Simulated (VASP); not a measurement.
# LiCl (Fm-3m) in VASP: single point with PBE

Aim: the single point of LiCl with PBE.

All numbers are computed with VASP 6.6.1; they aren't measurements. Logs are shortened: lines on timing, memory, paths and dates and some standing lists are left out, and cuts for length are marked.

### Step 1. Starting point

It takes space group Fm-3m (No. 225, cubic). The conventional cell has a = 5.180 Å, b = 5.180 Å, c = 5.180 Å, α = 90.00°, β = 90.00°, γ = 90.00°. Around Cl (site symmetry m-3m) lie 6 Li at 2.59 Å. Li (site symmetry m-3m) is surrounded by 6 Cl at 2.59 Å.

### Step 2. Single point, PBE

File INCAR:

```
ALGO = Normal
EDIFF = 1E-6
ENCUT = 520
GGA = PE
ISIF = 2
ISMEAR = 0
LASPH = True
LCHARG = False
LREAL = False
LWAVE = False
NBANDS = 12
NELM = 80
PREC = Accurate
SIGMA = 0.01
```

File KPOINTS:

```
k-points
0
Gamma
  8 8 8
```

File POSCAR:

```
LiCl
1.0
    0.0000000000      2.5901654140      2.5901654140
    2.5901654140      0.0000000000      2.5901654140
    2.5901654140      2.5901654140      0.0000000000
Cl Li
1 1
Direct
    0.5000000000      0.5000000000      0.5000000000
    0.0000000000      0.0000000000      0.0000000000
```

Potentials or basis: VASP PAW PBE potentials, release 64 (Cl, Li_sv).

Started as:

```console
$ cat potpaw_PBE.64/Cl/POTCAR potpaw_PBE.64/Li_sv/POTCAR > POTCAR
$ mpirun -np 1 vasp_std > vasp.out
```

OUTCAR:

```text
EDIFF = 1E-6
   ENCUT = 520
   GGA = PE
   ISIF = 2
   ISMEAR = 0
   LASPH = True
   LREAL = False
   NELM = 80
   PREC = Accurate

 ion  position               nearest neighbor table
   1  0.500  0.500  0.500-   2 2.59   2 2.59   2 2.59   2 2.59   2 2.59   2 2.59
   2  0.000  0.000  0.000-   1 2.59   1 2.59   1 2.59   1 2.59   1 2.59   1 2.59

  LATTYP: Found a face centered cubic cell.
 ALAT       =     5.1803308280

  Lattice vectors:

 A1 = (   0.0000000000,   2.5901654140,   2.5901654140)
 A2 = (   2.5901654140,   0.0000000000,   2.5901654140)
 A3 = (   2.5901654140,   2.5901654140,   0.0000000000)

Analysis of symmetry for initial positions (statically):
=====================================================================
 Subroutine PRICEL returns:
 Original cell was already a primitive cell.

 Routine SETGRP: Setting up the symmetry group for a
 face centered cubic supercell.

 Subroutine GETGRP returns: Found 48 space group operations
 (whereof 48 operations were pure point group operations)
 out of a pool of 48 trial point group operations.

The static configuration has the point symmetry O_h .

Analysis of symmetry for dynamics (positions and initial velocities):
=====================================================================
 Subroutine PRICEL returns:
 Original cell was already a primitive cell.

 Routine SETGRP: Setting up the symmetry group for a
 face centered cubic supercell.

 Subroutine GETGRP returns: Found 48 space group operations
 (whereof 48 operations were pure point group operations)
 out of a pool of 48 trial point group operations.

The dynamic configuration has the point symmetry O_h .

 Subroutine INISYM returns: Found 48 space group operations
 (whereof 48 operations are pure point group operations),
 and found     1 'primitive' translations

----------------------------------------------------------------------------------------

                                     Primitive cell

  volume of cell :      34.7546

  direct lattice vectors                    reciprocal lattice vectors
     0.000000000  2.590165414  2.590165414    -0.193037864  0.193037864  0.193037864
     2.590165414  0.000000000  2.590165414     0.193037864 -0.193037864  0.193037864
     2.590165414  2.590165414  0.000000000     0.193037864  0.193037864 -0.193037864

  length of vectors
     3.663047057  3.663047057  3.663047057     0.334351389  0.334351389  0.334351389

  position of ions in fractional coordinates (direct lattice)
     0.500000000  0.500000000  0.500000000
     0.000000000  0.000000000  0.000000000

  ion indices of the primitive-cell ions
   primitive index   ion index
                 1           1
                 2           2

----------------------------------------------------------------------------------------

 KPOINTS: k-points

Automatic generation of k-mesh.
 Grid dimensions read from file:
 generate k-points for:    8    8    8

 Generating k-lattice:

  Cartesian coordinates                     Fractional coordinates (reciprocal lattice)
    -0.024129733  0.024129733  0.024129733     0.125000000  0.000000000  0.000000000
     0.024129733 -0.024129733  0.024129733     0.000000000  0.125000000  0.000000000
     0.024129733  0.024129733 -0.024129733     0.000000000  0.000000000  0.125000000

  Length of vectors
     0.041793924  0.041793924  0.041793924

  Shift w.r.t. Gamma in fractional coordinates (k-lattice)
     0.000000000  0.000000000  0.000000000

 Subroutine IBZKPT returns following result:
 ===========================================

 Found     29 irreducible k-points:

 Following reciprocal coordinates:
            Coordinates               Weight
  0.000000  0.000000  0.000000      1.000000
  0.125000  0.000000  0.000000      8.000000
  0.250000  0.000000  0.000000      8.000000
  0.375000  0.000000  0.000000      8.000000
  0.500000  0.000000  0.000000      4.000000
  0.125000  0.125000  0.000000      6.000000
[... 16 lines left out ...]
  0.500000  0.250000  0.125000     48.000000
 -0.375000  0.250000  0.125000     24.000000
 [... further k-points ...]
   k-points           NKPTS =     29   k-points in BZ     NKDIM =     29   number of bands    NBANDS=     12
   number of dos      NEDOS =    301   number of ions     NIONS =      2
   total plane-waves  NPLWV =  21952
   dimension x,y,z NGX =    28 NGY =   28 NGZ =   28
   dimension x,y,z NGXF=    56 NGYF=   56 NGZF=   56
   ions per type =               1   1
   NGX,Y,Z   is equivalent  to a cutoff of  12.71, 12.71, 12.71 a.u.
   NGXF,Y,Z  is equivalent  to a cutoff of  25.42, 25.42, 25.42 a.u.
 SYSTEM =  unknown system
   PREC   = accura    normal or accurate (medium, high low for compatibility)
   ISTART =      0    job   : 0-new  1-cont  2-samecut
   ICHARG =      2    charge: 1-file 2-atom 10-const
   ISPIN  =      1    spin polarized calculation?
   LNONCOLLINEAR =      F non collinear calculations
   LSORBIT =      F    spin-orbit coupling
   LASPH  =      T    aspherical Exc in radial PAW
   ENCUT  =  520.0 eV  38.22 Ry    6.18 a.u.   6.81  6.81  6.81*2*pi/ulx,y,z
   NELM   =     80;   NELMIN=  2; NELMDL= -5     # of ELM steps
   EDIFF  = 0.1E-05   stopping-criterion for ELM
   LREAL  =      F    real-space projection
   EDIFFG = 0.1E-04   stopping-criterion for IOM
   NSW    =      0    number of steps for IOM
   IBRION =     -1    ionic relax: 0-MD 1-quasi-New 2-CG
   NFREE  =      0    steps in history (QN), initial steepest desc. (CG)
   ISIF   =      2    stress and relaxation
   ISYM   =      2    0-nonsym 1-usesym 2-fastsym
   POTIM  = 0.5000    time-step for ionic-motion
   TEBEG  =    0.0;   TEEND  =   0.0 temperature during run
   PSTRESS=    0.0 pullay stress
   NELECT =      10.0000    total number of electrons
   NUPDOWN=      -1.0000    fix difference up-down
   EMIN   =  10.00;   EMAX   =-10.00  energy-range for DOS
   EFERMI =   0.00;   METHOD = LEGACY
   ISMEAR =     0;   SIGMA  =   0.01  broadening in eV -4-tet -1-fermi 0-gaus
   EFERMI_NEDOS =   21; number of points for ismear=-14 and -15
   IALGO  =     38    algorithm
   IMIX   =      4    mixing-type and parameters
     AMIX     =   0.40;   BMIX     =  1.00
     AMIX_MAG =   1.60;   BMIX_MAG =  1.00
  volume/ion in A,a.u.               =      17.38       117.27
  Fermi-wavevector in a.u.,A,eV,Ry     =   1.080780  2.042378 15.892769  1.168086
  Thomas-Fermi vector in A             =   2.216780
   LORBIT       =      0    0 simple, 1 ext, 2 COOP (PROOUT), +10 PAW based schemes
   GGA     = PE    functional components
   LHFCALC =     F    Hartree Fock is set to
   AEXX    =    0.0000 exact exchange contribution
   IVDW    =     0    specifies the selected vdW correction
   LEPSILON=     F    determine dielectric tensor
   LRPA    =     F    only Hartree local field effects (RPA)
 non-spin polarized calculation
 Gauss-broadening in eV      SIGMA  =   0.01
  energy-cutoff  :      520.00
  volume of cell :       34.75
 maximum number of plane-waves:       960
   NGX = 13   NGY = 13   NGZ = 13

 number of electron      10.0000012 magnetization

 Free energy of the ion-electron system (eV)
  ---------------------------------------------------
  ext. energy  EPLUGINS =         0.00000000
  ---------------------------------------------------
  free energy    TOTEN  =        -7.38515822 eV

  energy without entropy =       -7.38515822  energy(sigma->0) =       -7.38515822

 E-fermi :   0.4394     XC(G=0):  -8.6038

 val. band max:        0.3620581357   @ k =   0.0000   0.0000   0.0000
 cond. band min:       6.5359917657   @ k =   0.0000   0.0000   0.0000
 fundamental gap:      6.1739336300
 Fermi energy:         0.4393696711

 k-point     1 :       0.0000    0.0000    0.0000
  band No.  band energies     occupation
      1     -43.2150      2.00000
      2     -12.9335      2.00000
      3       0.3621      2.00000
      4       0.3621      2.00000
      5       0.3621      2.00000
      6       6.5360      0.00000
      7      12.2739      0.00000
      8      12.2739      0.00000
      9      12.2739      0.00000
     10      14.7113      0.00000
     11      14.7114      0.00000
     12      14.7114      0.00000

 k-point     2 :       0.1250    0.0000    0.0000
  band No.  band energies     occupation
      1     -43.2146      2.00000
      2     -12.8627      2.00000
      3      -0.1425      2.00000
      4       0.3232      2.00000
      5       0.3232      2.00000
      6       6.9950      0.00000
      7      11.4749      0.00000
      8      12.1521      0.00000
      9      12.1521      0.00000
     10      13.3870      0.00000
     11      13.3870      0.00000
     12      15.1747      0.00000

 k-point     3 :       0.2500    0.0000    0.0000
  band No.  band energies     occupation
      1     -43.2138      2.00000
      2     -12.6827      2.00000
      3      -1.1527      2.00000
      4       0.2342      2.00000
      5       0.2342      2.00000
      6       7.4744      0.00000
      7      11.0138      0.00000
      8      11.0138      0.00000
      9      11.2183      0.00000
     10      14.2395      0.00000
     11      14.2395      0.00000
     12      15.7285      0.00000

 k-point     4 :       0.3750    0.0000    0.0000
  band No.  band energies     occupation
      1     -43.2130      2.00000
      2     -12.4883      2.00000
      3      -2.0055      2.00000
      4       0.1514      2.00000
      5       0.1514      2.00000
      6       7.2599      0.00000
      7      10.1453      0.00000
      8      10.1454      0.00000
      9      12.2919      0.00000
     10      15.9768      0.00000
     11      15.9768      0.00000
     12      16.3909      0.00000

 k-point     5 :       0.5000    0.0000    0.0000
  band No.  band energies     occupation
      1     -43.2127      2.00000
      2     -12.4028      2.00000
      3      -2.3319      2.00000
      4       0.1188      2.00000
      5       0.1188      2.00000
      6       7.0893      0.00000
      7       9.8457      0.00000
      8       9.8457      0.00000
      9      13.0367      0.00000
     10      17.0644      0.00000
     11      17.3709      0.00000
     12      17.3709      0.00000
[... 228 lines left out ...]
      1     -43.2120      2.00000
      2     -12.1778      2.00000
      3      -2.3980      2.00000
      4      -0.6848      2.00000
      5      -0.6848      2.00000
      6       8.1815      0.00000
      7       8.6961      0.00000
      8      12.5522      0.00000
      9      14.2535      0.00000
     10      14.2535      0.00000
     11      17.2586      0.00000
     12      18.8228      0.00000

 k-point    22 :       0.3750    0.2500    0.1250
  band No.  band energies     occupation
      1     -43.2132      2.00000
      2     -12.5361      2.00000
      3      -1.3523      2.00000
      4      -0.4539      2.00000
      5       0.0450      2.00000
      6       8.6542      0.00000
      7       9.9885      0.00000
      8      10.1371      0.00000
      9      11.9270      0.00000
     10      13.3831      0.00000
     11      16.6990      0.00000
     12      17.2585      0.00000

 k-point    23 :       0.5000    0.2500    0.1250
  band No.  band energies     occupation
      1     -43.2126      2.00000
      2     -12.3695      2.00000
      3      -1.8501      2.00000
      4      -0.7838      2.00000
      5      -0.1024      2.00000
      6       8.6716      0.00000
      7       9.6961      0.00000
      8      10.6517      0.00000
      9      11.5965      0.00000
     10      14.6393      0.00000
     11      17.6821      0.00000
     12      18.0421      0.00000

 k-point    24 :      -0.3750    0.2500    0.1250
  band No.  band energies     occupation
      1     -43.2123      2.00000
      2     -12.2969      2.00000
      3      -2.0680      2.00000
      4      -0.8756      2.00000
      5      -0.1866      2.00000
      6       8.5114      0.00000
      7       9.6379      0.00000
      8      10.8404      0.00000
      9      11.9249      0.00000
     10      15.7539      0.00000
     11      16.2934      0.00000
     12      18.3608      0.00000

 [... further k-points ...]
[... 5 lines left out ...]
  --------------------------------------------------------------------------------------
  -------------------------------------------------------------------------------------
  Total       -0.1383451     -0.1383451     -0.1383451     -0.0000000     -0.0000000      0.0000000
  in kB       -6.3776696     -6.3776696     -6.3776696     -0.0000000     -0.0000000      0.0000000
  external PRESSURE =      -6.3776696 kB  Pullay stress =       0.0000000 kB

 VOLUME and BASIS-vectors are now :
 -----------------------------------------------------------------------------
  energy-cutoff  :      520.00
  volume of cell :       34.75
      direct lattice vectors                 reciprocal lattice vectors
     0.000000000  2.590165414  2.590165414    -0.193037864  0.193037864  0.193037864
     2.590165414  0.000000000  2.590165414     0.193037864 -0.193037864  0.193037864
     2.590165414  2.590165414  0.000000000     0.193037864  0.193037864 -0.193037864

 POSITION                                       TOTAL-FORCE (eV/Angst)
 -----------------------------------------------------------------------------------
      2.59017      2.59017      2.59017         0.000000     -0.000000      0.000000
      0.00000      0.00000      0.00000         0.000000      0.000000      0.000000
 -----------------------------------------------------------------------------------
    total drift:                                0.000000      0.000000      0.000000

  FREE ENERGIE OF THE ION-ELECTRON SYSTEM (eV)
  ---------------------------------------------------
  free  energy   TOTEN  =        -7.3851582190 eV

  energy  without entropy=       -7.3851582190  energy(sigma->0) =       -7.38515822
```

Wall time 7.7 s (1 thread of AMD EPYC 9R45 (Zen 5), shared host); peak memory 0.12 GiB.

Results:

```
Free energy            : -7.3852 eV
Band gap on the k mesh : 6.17 eV, direct
```

Levels at points of the mesh, in eV from the valence-band top:
```csv
k point,band 1,band 2,band 3,band 4,band 5,band 6,band 7,band 8,band 9,band 10
"(0.00, 0.00, 0.00)",-43.58,-13.30,0.00,0.00,0.00,6.17,11.91,11.91,11.91,14.35
"(0.50, 0.00, 0.00)",-43.57,-12.76,-2.69,-0.24,-0.24,6.73,9.48,9.48,12.67,16.70
"(0.50, 0.50, 0.00)",-43.57,-12.54,-2.76,-1.05,-1.05,7.82,8.33,12.19,13.89,13.89
```

Caveat: the cutoff is under 1.25 times the usual one of these potentials, so pressure, stress and relaxed cells hold a basis-set (Pulay) error.
